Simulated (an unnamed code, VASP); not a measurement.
**Cross-check of CuI between VASP and the unnamed code**

Aim: how closely do two programs agree when they are given the same cell, functional and k mesh? The cell is taken from a series of runs on this material, whose earlier steps may have relaxed, scaled, displaced or heated it; both programs get it as it stands.

Main program and level: unnamed code; plane waves, with VASP 6.6.1 beside it; zone-centre phonons at LDA, single point at LDA and single point at r2SCAN.

### 1. Starting point

The structure is trigonal, space group P-3m1 (No. 164). Conventional cell: a = 4.007 Å, b = 4.007 Å, c = 7.015 Å, α = 90.00°, β = 90.00°, γ = 120.00°. Nearest to Cu lie 4 I at 2.54 to 2.61 Å and 3 Cu at 2.66 Å. I has 4 Cu at 2.54 to 2.61 Å nearest. Farther neighbours and most contacts between anions are not listed.

As a file:

```cif
data_structure
_symmetry_space_group_name_H-M 'P-3m1'
_symmetry_Int_Tables_number 164
_cell_length_a 4.0071
_cell_length_b 4.0071
_cell_length_c 7.0147
_cell_angle_alpha 90.000
_cell_angle_beta 90.000
_cell_angle_gamma 120.000
_cell_volume 97.55
loop_
_atom_site_label
_atom_site_type_symbol
_atom_site_symmetry_multiplicity
_atom_site_Wyckoff_symbol
_atom_site_fract_x
_atom_site_fract_y
_atom_site_fract_z
_atom_site_occupancy
Cu1 Cu 2 d 0.66667 0.33333 0.59418 1
I1 I 2 d 0.33333 0.66667 0.76744 1
```

### 2. VASP: zone-centre phonons, LDA

Second derivatives magnify differences that forces hide, and they need a tight electronic threshold.

Lines of VASP's logs that name or quote its potential files are left out.

INCAR

```
SYSTEM = CuI
PREC = Accurate
ENCUT = 400
EDIFF = 1E-08
NELM = 100
ISMEAR = 0
SIGMA = 0.01
LREAL = .FALSE.
ALGO = Normal
GGA = CA
NBANDS = 24
LORBIT = 11
LWAVE = .FALSE.
LCHARG = .FALSE.
KPAR = 2
ISIF = 2
IBRION = 8
LEPSILON = .TRUE.
```

POSCAR

```
CuI
1.0
    4.0071397345      0.0000000000      0.0000000000
   -2.0035698672      3.4702848066      0.0000000000
    0.0000000000      0.0000000000      7.0147263177
Cu I
2 2
Direct
    0.6666666667      0.3333333333      0.5941847710
    0.3333333333      0.6666666667      0.4058152290
    0.3333333333      0.6666666667      0.7674405086
    0.6666666667      0.3333333333      0.2325594914
```

KPOINTS

```
Automatic mesh
0
Gamma
9 9 4
0 0 0
```

Potentials, in the order of the species: Cu and I (LDA family, release 64).

On the command line:

```sh
$ mpirun -np 2 vasp_std
```

Numbers of over 12 decimals in the logs are rounded to 6 here.

What it wrote:

```text
[banner, memory and clock lines left out]
running    2 mpi-ranks, on    1 nodes
 distrk:  each k-point on    1 cores,    2 groups
 distr:  one band on    1 cores,    1 groups

 POSCAR found type information on POSCAR CuI
 POSCAR found :  2 types and       4 ions
 LDA part: xc-table for (Slater(with rela. corr.)+CA(PZ))
 , standard interpolation
 POSCAR, INCAR and KPOINTS ok, starting setup
 FFT: planning ... GRIDC
 FFT: planning ... GRID_SOFT
 FFT: planning ... GRID
 WAVECAR not read
 entering main loop
       N       E                     dE             d eps       ncg     rms          rms(c)
DAV:   1     0.250600364650E+03    0.25060E+03   -0.13205E+04  2064   0.140E+03
DAV:   2     0.776519251696E+01   -0.24284E+03   -0.23349E+03  2064   0.309E+02
DAV:   3    -0.138824572515E+02   -0.21648E+02   -0.21179E+02  2904   0.114E+02
DAV:   4    -0.148146926865E+02   -0.93224E+00   -0.93094E+00  2656   0.218E+01
DAV:   5    -0.148498779576E+02   -0.35185E-01   -0.35183E-01  3328   0.415E+00    0.110E+01
DAV:   6    -0.145321397752E+02    0.31774E+00   -0.12348E+01  2320   0.851E+01    0.698E+00
DAV:   7    -0.140112410032E+02    0.52090E+00   -0.32098E+00  2496   0.560E+01    0.352E+00
DAV:   8    -0.140278348794E+02   -0.16594E-01   -0.30905E-01  3352   0.677E+00    0.107E+00
DAV:   9    -0.140066920881E+02    0.21143E-01   -0.91725E-02  2952   0.814E+00    0.536E-01
DAV:  10    -0.140075717481E+02   -0.87966E-03   -0.71656E-03  3256   0.120E+00    0.317E-01
DAV:  11    -0.140068111837E+02    0.76056E-03   -0.30430E-03  2704   0.156E+00    0.104E-01
DAV:  12    -0.140068462808E+02   -0.35097E-04   -0.53044E-04  2784   0.128E-01    0.267E-02
DAV:  13    -0.140068471516E+02   -0.87075E-06   -0.14736E-05  2896   0.338E-02    0.294E-02
DAV:  14    -0.140068466003E+02    0.55125E-06   -0.10743E-05  3120   0.632E-02    0.237E-02
DAV:  15    -0.140068455028E+02    0.10975E-05   -0.19294E-06  3168   0.384E-02    0.565E-03
DAV:  16    -0.140068454935E+02    0.92432E-08   -0.39773E-07  3288   0.515E-03    0.464E-03
DAV:  17    -0.140068454545E+02    0.39042E-07   -0.26316E-07  3000   0.111E-02    0.306E-03
DAV:  18    -0.140068454515E+02    0.29827E-08   -0.23515E-08  1560   0.169E-03
   1 F= -.14006845E+02 E0= -.14006845E+02  d E =-.850671E-42
 Linear response reoptimize wavefunctions to high precision
DAV:   1    -0.140068454524E+02   -0.90995E-09   -0.98163E-09  2384   0.910E-04
DAV:   2    -0.140068454525E+02   -0.62755E-10   -0.69214E-10  1280   0.236E-04
 Linear response G [H, r] |phi>, progress :
  Direction:   1
       N       E                     dE             d eps       ncg     rms
RMM:   1    -0.128705209282E+03   -0.12871E+03    0.12765E+02  2827   0.277E+02
RMM:   2    -0.117038078635E+03    0.11667E+02   -0.17152E+01  2699   0.726E+01
RMM:   3    -0.122494710971E+03   -0.54566E+01   -0.25041E+01  3403   0.291E+01
RMM:   4    -0.122996207715E+03   -0.50150E+00   -0.20038E+00  3697   0.774E+00
RMM:   5    -0.123025733494E+03   -0.29526E-01   -0.95513E-02  3560   0.215E+00
RMM:   6    -0.123027662396E+03   -0.19289E-02   -0.11843E-02  3664   0.710E-01
RMM:   7    -0.123028049671E+03   -0.38727E-03   -0.19555E-03  3737   0.249E-01
RMM:   8    -0.123028090092E+03   -0.40421E-04   -0.20756E-04  3664   0.745E-02
RMM:   9    -0.123028093674E+03   -0.35815E-05   -0.23734E-05  3639   0.220E-02
RMM:  10    -0.123028094887E+03   -0.12130E-05   -0.16480E-05  3696   0.813E-03
RMM:  11    -0.123028095193E+03   -0.30600E-06   -0.16783E-05  3695   0.297E-03
RMM:  12    -0.123028094326E+03    0.86698E-06   -0.77673E-06  3448   0.140E-03
RMM:  13    -0.123028095087E+03   -0.76165E-06   -0.15334E-05  3026   0.807E-04
RMM:  14    -0.123028094400E+03    0.68743E-06   -0.84436E-06  2500   0.636E-04
RMM:  15    -0.123028094904E+03   -0.50368E-06   -0.13480E-05  2129   0.567E-04
RMM:  16    -0.123028094667E+03    0.23626E-06   -0.11101E-05  1874   0.557E-04
RMM:  17    -0.123028094952E+03   -0.28519E-06   -0.13907E-05  1741   0.557E-04
RMM:  18    -0.123028094700E+03    0.25242E-06   -0.11551E-05  1759   0.548E-04
 Linear response G [H, r] |phi>, progress :
  Direction:   2
       N       E                     dE             d eps       ncg     rms
RMM:   1    -0.129651727916E+03   -0.12965E+03    0.11528E+02  2800   0.281E+02
RMM:   2    -0.118867462396E+03    0.10784E+02   -0.15404E+01  2729   0.746E+01
RMM:   3    -0.124565301647E+03   -0.56978E+01   -0.24248E+01  3405   0.294E+01
RMM:   4    -0.125048209988E+03   -0.48291E+00   -0.18526E+00  3650   0.763E+00
RMM:   5    -0.125081642793E+03   -0.33433E-01   -0.10407E-01  3590   0.221E+00
RMM:   6    -0.125083845422E+03   -0.22026E-02   -0.11060E-02  3634   0.697E-01
RMM:   7    -0.125084226166E+03   -0.38074E-03   -0.18057E-03  3739   0.243E-01
RMM:   8    -0.125084267672E+03   -0.41506E-04   -0.16907E-04  3691   0.746E-02
RMM:   9    -0.125084272533E+03   -0.48610E-05   -0.13727E-05  3625   0.227E-02
RMM:  10    -0.125084273224E+03   -0.69055E-06   -0.31411E-07  3728   0.838E-03
[...]
RMM:   3    -0.145752524811E+01    0.20677E+00   -0.14743E-01  2694   0.450E+00    0.171E+00
RMM:   4    -0.140029495741E+01    0.57230E-01   -0.13690E-01  2873   0.517E+00    0.647E-01
RMM:   5    -0.143698720788E+01   -0.36692E-01   -0.14444E-01  2998   0.241E+00    0.600E-01
[...]
dielectric tensor                  component  3 :    -0.263    -0.359     6.086
 Linear response DOF=           4
 Linear response progress:
  Degree of freedom:   1/  4
       N       E                     dE             d eps       ncg     rms          rms(c)
RMM:   1    -0.245990300438E+00   -0.24599E+00   -0.12101E-01 11405   0.447E+00
RMM:   2    -0.246166685374E+00   -0.17638E-03   -0.81206E-03  9740   0.112E+00    0.105E-01
RMM:   3    -0.246561368608E+00   -0.39468E-03   -0.16208E-03 11758   0.289E-01    0.531E-02
RMM:   4    -0.246758167532E+00   -0.19680E-03   -0.88777E-05 12411   0.616E-02    0.201E-02
RMM:   5    -0.246884909445E+00   -0.12674E-03   -0.22534E-05 12986   0.328E-02    0.535E-03
RMM:   6    -0.246884014037E+00    0.89541E-06   -0.18055E-06 13160   0.824E-03    0.387E-03
RMM:   7    -0.246881834172E+00    0.21799E-05   -0.19839E-07 13098   0.354E-03    0.675E-04
RMM:   8    -0.246885953331E+00   -0.41192E-05   -0.71910E-08 13293   0.170E-03    0.489E-04
RMM:   9    -0.246885486442E+00    0.46689E-06   -0.40615E-09 11808   0.741E-04    0.367E-04
RMM:  10    -0.246884541345E+00    0.94510E-06   -0.35994E-09 13625   0.289E-04    0.638E-05
RMM:  11    -0.246884597603E+00   -0.56257E-07   -0.14918E-09 12406   0.134E-04    0.542E-05
RMM:  12    -0.246884603992E+00   -0.63893E-08    0.28237E-10 13020   0.667E-05    0.269E-05
 first order change of Fermi-energy   0.54403E-05
 force on displaced ion       1 direction 1 :  -2.354  -0.000  -0.000
 Born effective charge ion    1 direction 1 :   0.965   0.000   0.000
 Linear response progress:
  Degree of freedom:   2/  4
       N       E                     dE             d eps       ncg     rms          rms(c)
RMM:   1    -0.251589449738E+00   -0.25159E+00   -0.12951E-01  3093   0.450E+00
RMM:   2    -0.250222547530E+00    0.13669E-02   -0.68091E-03  2567   0.108E+00    0.183E-01
RMM:   3    -0.250632330192E+00   -0.40978E-03   -0.17907E-03  3068   0.335E-01    0.564E-02
RMM:   4    -0.250758535327E+00   -0.12621E-03   -0.15804E-04  2621   0.172E-01    0.304E-02
RMM:   5    -0.250843638325E+00   -0.85103E-04   -0.11939E-04  2729   0.104E-01    0.147E-02
RMM:   6    -0.250932391398E+00   -0.88753E-04   -0.52422E-05  3462   0.471E-02    0.995E-03
RMM:   7    -0.250925762112E+00    0.66293E-05   -0.26995E-06  3227   0.150E-02    0.786E-03
RMM:   8    -0.250925886297E+00   -0.12418E-06    0.13545E-06  3097   0.783E-03    0.489E-03
RMM:   9    -0.250929591980E+00   -0.37057E-05   -0.12701E-06  3044   0.489E-03    0.265E-03
RMM:  10    -0.250933309063E+00   -0.37171E-05   -0.40326E-07  3547   0.224E-03    0.186E-03
RMM:  11    -0.250930537098E+00    0.27720E-05   -0.14322E-07  3113   0.110E-03    0.325E-04
RMM:  12    -0.250930612733E+00   -0.75635E-07    0.13610E-07  3541   0.510E-04    0.289E-04
RMM:  13    -0.250930608410E+00    0.43235E-08   -0.35247E-08  3516   0.149E-04    0.239E-04
 first order change of Fermi-energy  -0.84467E-02
 force on displaced ion       1 direction 3 :   0.000   0.000  -4.780
 Born effective charge ion    1 direction 3 :  -0.000   0.000   0.705
 Linear response progress:
  Degree of freedom:   3/  4
       N       E                     dE             d eps       ncg     rms          rms(c)
RMM:   1    -0.782829570993E-01   -0.78283E-01    0.57202E-02 18276   0.178E+00
RMM:   2    -0.765609730580E-01    0.17220E-02   -0.60119E-03 10849   0.849E-01    0.120E-01
RMM:   3    -0.771084571214E-01   -0.54748E-03   -0.23729E-03 13251   0.282E-01    0.467E-02
RMM:   4    -0.771560938442E-01   -0.47637E-04   -0.15753E-04 13102   0.763E-02    0.455E-02
RMM:   5    -0.771857751501E-01   -0.29681E-04   -0.25378E-05 13660   0.319E-02    0.697E-03
RMM:   6    -0.771836225140E-01    0.21526E-05   -0.21148E-06 13578   0.871E-03    0.266E-03
RMM:   7    -0.771815654087E-01    0.20571E-05   -0.19969E-07 13233   0.341E-03    0.889E-04
RMM:   8    -0.771809613619E-01    0.60405E-06   -0.38256E-08 11737   0.200E-03    0.538E-04
RMM:   9    -0.771807690622E-01    0.19230E-06   -0.20211E-08 13880   0.901E-04    0.267E-04
RMM:  10    -0.771811618339E-01   -0.39277E-06   -0.33680E-09 12918   0.321E-04    0.695E-05
RMM:  11    -0.771811896751E-01   -0.27841E-07   -0.37599E-10 13054   0.163E-04    0.210E-05
RMM:  12    -0.771811516548E-01    0.38020E-07   -0.86194E-10 12752   0.807E-05    0.194E-05
RMM:  13    -0.771811852698E-01   -0.33615E-07    0.48716E-10 13623   0.367E-05    0.715E-06
RMM:  14    -0.771811945951E-01   -0.93253E-08   -0.60062E-10 13709   0.161E-05    0.118E-06
 first order change of Fermi-energy  -0.36389E-04
 force on displaced ion       3 direction 1 :  -2.175   0.000  -0.000
 Born effective charge ion    3 direction 1 :  -0.972  -0.000  -0.000
 Linear response progress:
  Degree of freedom:   4/  4
       N       E                     dE             d eps       ncg     rms          rms(c)
RMM:   1    -0.102191365017E+00   -0.10219E+00    0.85320E-02  3735   0.236E+00
RMM:   2    -0.100924411432E+00    0.12670E-02   -0.11399E-02  3010   0.951E-01    0.142E-01
RMM:   3    -0.101559982311E+00   -0.63557E-03   -0.32011E-03  3471   0.347E-01    0.899E-02
RMM:   4    -0.101586095255E+00   -0.26113E-04   -0.24370E-04  3126   0.104E-01    0.886E-02
RMM:   5    -0.101604130631E+00   -0.18035E-04   -0.41169E-05  3025   0.795E-02    0.633E-02
RMM:   6    -0.101598402909E+00    0.57277E-05   -0.26128E-05  2976   0.511E-02    0.106E-02
RMM:   7    -0.101589720810E+00    0.86821E-05   -0.12585E-05  3607   0.184E-02    0.102E-02
RMM:   8    -0.101585764983E+00    0.39558E-05    0.10083E-07  3517   0.539E-03    0.749E-03
RMM:   9    -0.101574557250E+00    0.11208E-04    0.15377E-07  2850   0.651E-03    0.282E-03
RMM:  10    -0.101572397646E+00    0.21596E-05   -0.23701E-07  2843   0.482E-03    0.861E-04
RMM:  11    -0.101572001505E+00    0.39614E-06    0.38373E-08  3499   0.194E-03    0.743E-04
RMM:  12    -0.101571370516E+00    0.63099E-06    0.75822E-08  3493   0.585E-04    0.119E-03
RMM:  13    -0.101572981381E+00   -0.16109E-05   -0.98114E-08  3039   0.643E-04    0.414E-04
RMM:  14    -0.101573024254E+00   -0.42873E-07    0.19750E-09  3443   0.266E-04    0.304E-04
RMM:  15    -0.101573039104E+00   -0.14850E-07   -0.39877E-09  3582   0.782E-05    0.314E-04
RMM:  16    -0.101573045812E+00   -0.67083E-08    0.76316E-09  3666   0.263E-05    0.332E-04
 first order change of Fermi-energy  -0.29064E+00
 force on displaced ion       3 direction 3 :   0.000   0.000  -7.359
 Born effective charge ion    3 direction 3 :   0.000   0.000  -0.712
 Born effective charges drift removed
 Linear response finished
```

Hardware: 2 MPI ranks of AMD EPYC 7R43 (Zen 3), shared host.

(Continued in part 2 of 4.)

[Lines on the potential files, build, host, timing and source positions are cut from VASP's logs without a mark.]

[Logs are printed without paths, hosts, clocks, repeated set-up lines and the standing remarks that a program may print on its own settings, such as how far it seeks lower states.]

[Hosts, paths, dates, database ids (printed as entryN), source tags and the programs' standing remarks are cut or masked in the printed files.]
